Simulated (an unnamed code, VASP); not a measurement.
# WS2 in two plane-wave programs, part 2 of 2

Aim: how closely do two programs agree when they are given the same cell, functional and k mesh? Of the first pair: The structure shown is the start of the unnamed-code relaxation below; VASP solves that cell, so the two are compared at the walk's first step.

VASP 6.6.1 and the unnamed code.

So far: The starting structure; the unnamed code: relaxation, PBE with D3(BJ); VASP: single point, PBE with D3(BJ), start cell, pair 1.

### Step 4. Differences

Known differences besides the potentials themselves: the data sets hold 52 valence electrons in the unnamed code (on its default PAW (the set named soft_2) files) and 36 in VASP; the cutoff is 420 eV in the unnamed code and 520 eV in VASP. Total energies have different zeros and are not compared.

Forces (eV/Å; atoms numbered as in POSCAR):

| atom | unnamed code x, y, z | VASP x, y, z |
| --- | --- | --- |
| S1 | 0.000, 0.000, 0.130 | 0.000, 0.000, 0.075 |
| S2 | 0.000, 0.000, -0.134 | 0.000, 0.000, -0.079 |
| S3 | 0.000, 0.000, 0.134 | 0.000, 0.000, 0.079 |
| S4 | 0.000, 0.000, -0.130 | 0.000, 0.000, -0.075 |
| W5 | 0.000, 0.000, -0.038 | 0.000, 0.000, -0.037 |
| W6 | 0.000, 0.000, 0.038 | 0.000, 0.000, 0.037 |

The forces differ by 26 meV/Å r.m.s., which is 67.7 % of the r.m.s. force of 0.038 eV/Å (both taken over all components). Where the cell holds vacuum, a pressure given here is an average over it and none of the material.

### Step 5. The unnamed code: relaxation, PBE with D3(BJ)

This run makes the geometry at which the two programs are then compared.

The structure compared here is the end of the unnamed-code relaxation.

This is the run of step 2 again, met here at its other cell.

### Step 6. VASP: single point, PBE with D3(BJ), cell relaxed in part, pair 2

The same cell, functional, mesh and smearing now go to VASP, with its own data sets.

Contents of INCAR:

```
SYSTEM = WS2
PREC = Accurate
ENCUT = 600
EDIFF = 1E-06
NELM = 120
ISMEAR = -1
SIGMA = 0.02
LREAL = .FALSE.
ALGO = Normal
GGA = PE
IVDW = 12
NBANDS = 24
LASPH = .TRUE.
LORBIT = 11
LWAVE = .FALSE.
LCHARG = .FALSE.
ISIF = 2
GGA_COMPAT = .FALSE.
EFERMI = MIDGAP
KPAR = 2
```

Contents of POSCAR:

```
WS2
1.0
    3.1570061711      0.0000000000      0.0000000000
   -1.5785030855      2.7340475441      0.0000000000
    0.0000000000      0.0000000000     25.3038650000
S W
4 2
Direct
    0.3333333333      0.6666666667      0.6826680379
    0.3333333333      0.6666666667      0.5581064655
    0.6666666667      0.3333333333      0.4418935345
    0.6666666667      0.3333333333      0.3173319621
    0.6666666667      0.3333333333      0.6203504474
    0.3333333333      0.6666666667      0.3796495526
```

Contents of KPOINTS:

```
Automatic mesh
0
Gamma
12 12 1
0 0 0
```

PAW data sets: S and W (PBE family, release 64).

On the command line:

```
mpirun -np 2 vasp_std
```

Numbers of over 12 decimals in the logs are rounded to 6 here.

The log of the run:

```text
[... set-up lines as in an earlier step ...]
 entering main loop
       N       E                     dE             d eps       ncg     rms          rms(c)
DAV:   1     0.270763924652E+03    0.27076E+03   -0.15282E+04   912   0.135E+03
DAV:   2    -0.217300774228E+02   -0.29249E+03   -0.28501E+03  1408   0.268E+02
DAV:   3    -0.494660212852E+02   -0.27736E+02   -0.27529E+02  1208   0.865E+01
DAV:   4    -0.502124569134E+02   -0.74644E+00   -0.74420E+00  1336   0.161E+01
[...]
DAV:  24    -0.473745924912E+02   -0.11997E-05   -0.37661E-08   608   0.737E-04    0.134E-03
DAV:  25    -0.473745948163E+02   -0.23250E-05   -0.11037E-07   720   0.767E-04    0.267E-04
DAV:  26    -0.473745952380E+02   -0.42167E-06   -0.25031E-08   560   0.408E-04
   1 F= -.49591766E+02 E0= -.49591766E+02  d E =-.767310E-16
```

Parts of OUTCAR (step 6):

```text
 Edisp (eV)   -2.21717

  Total      -0.49191    -0.49191    -0.46674    -0.00000    -0.00000     0.00000
  in kB      -3.60854    -3.60854    -3.42386    -0.00000    -0.00000     0.00000
  external pressure =       -3.55 kB  Pullay stress =        0.00 kB

 POSITION                                       TOTAL-FORCE (eV/Angst)
 -----------------------------------------------------------------------------------
     -0.00000      1.82270     17.27414         0.000000      0.000000     -0.067729
     -0.00000      1.82270     14.12225         0.000000     -0.000000      0.063728
      1.57850      0.91135     11.18161        -0.000000      0.000000     -0.063728
      1.57850      0.91135      8.02973        -0.000000     -0.000000      0.067729
      1.57850      0.91135     15.69726        -0.000000      0.000000      0.000638
     -0.00000      1.82270      9.60660        -0.000000     -0.000000     -0.000638
 -----------------------------------------------------------------------------------
    total drift:                               -0.000000     -0.000000     -0.000000

  FREE ENERGIE OF THE ION-ELECTRON SYSTEM (eV)
  ---------------------------------------------------
  free  energy   TOTEN  =       -49.5917660219 eV

  energy  without entropy=      -49.5917660219  energy(sigma->0) =      -49.59176602

[... 1 part as in an earlier step ...]

[... 2 further parts left out ...]
[key lines of the parts left out:]
E-fermi :   0.9808
```

### Step 7. Comparison

What differs besides the data sets and the points named for the pairs above, as far as they apply: the data sets hold 52 valence electrons in the unnamed code (on its default PAW (the set named soft_2) files) and 36 in VASP; the cutoff is 420 eV in the unnamed code and 600 eV in VASP; the unnamed code's pressure holds a Pulay correction, VASP's none. Total energies have different zeros and are not compared.

Both answers:

| quantity | unnamed code | VASP | difference |
| --- | --- | --- | --- |
| pressure (GPa) | -0.04 | -0.35 | +0.32 |
| gap on the k mesh (eV) | 1.359 | 1.377 | -0.018 |

Forces (eV/Å; atoms numbered as in POSCAR):

| atom | unnamed code x, y, z | VASP x, y, z |
| --- | --- | --- |
| S1 | 0.000, 0.000, -0.009 | 0.000, 0.000, -0.068 |
| S2 | 0.000, 0.000, 0.006 | 0.000, 0.000, 0.064 |
| S3 | 0.000, 0.000, -0.006 | 0.000, 0.000, -0.064 |
| S4 | 0.000, 0.000, 0.009 | 0.000, 0.000, 0.068 |
| W5 | 0.000, 0.000, 0.000 | 0.000, 0.000, 0.001 |
| W6 | 0.000, 0.000, 0.000 | 0.000, 0.000, -0.001 |

The forces differ by 27 meV/Å r.m.s., where the r.m.s. force is 0.004 eV/Å in the unnamed code and 0.031 eV/Å in VASP: the atoms lie near their places of rest in the unnamed code, so a percentage would say little (all taken over all components). A gap on the mesh is an upper bound, since the band edges may lie between its points; neither run holds spin-orbit coupling, which can move the band edges of a compound of W. Where the cell holds vacuum, a pressure given here is an average over it and none of the material.

### Step 8. Results

| Quantity | Value |
| --- | --- |
| r.m.s. force difference (single point, PBE with D3(BJ), start cell, pair 1) | 26 meV/Å |
| r.m.s. force difference (single point, PBE with D3(BJ), cell relaxed in part, pair 2) | 27 meV/Å |

The r.m.s. force difference is 27 meV/Å (single point, PBE with D3(BJ), cell relaxed in part, pair 2), beyond the 12 meV/Å picked in this series as the mark of a large difference. The data sets hold unlike numbers of valence electrons (52 in the unnamed code and 36 in VASP), so part of the differences may come from the potentials. What causes the difference of the single point, PBE with D3(BJ), start cell, pair 1 pair stays open here. What causes the difference of the single point, PBE with D3(BJ), cell relaxed in part, pair 2 pair stays open here. Such differences can come from data sets, numerical settings and the points named under the comparisons, not from the functional's error against experiment.

[Lines on the potential files, build, host, timing and source positions are cut from VASP's logs without a mark.]

[Logs are printed without paths, hosts, clocks, repeated set-up lines and the standing remarks that a program may print on its own settings, such as how far it seeks lower states.]

[Hosts, paths, dates, database ids (printed as entryN), source tags and the programs' standing remarks are cut or masked in the printed files.]

[VASP runs that did not converge can be left out without a line of their own.]
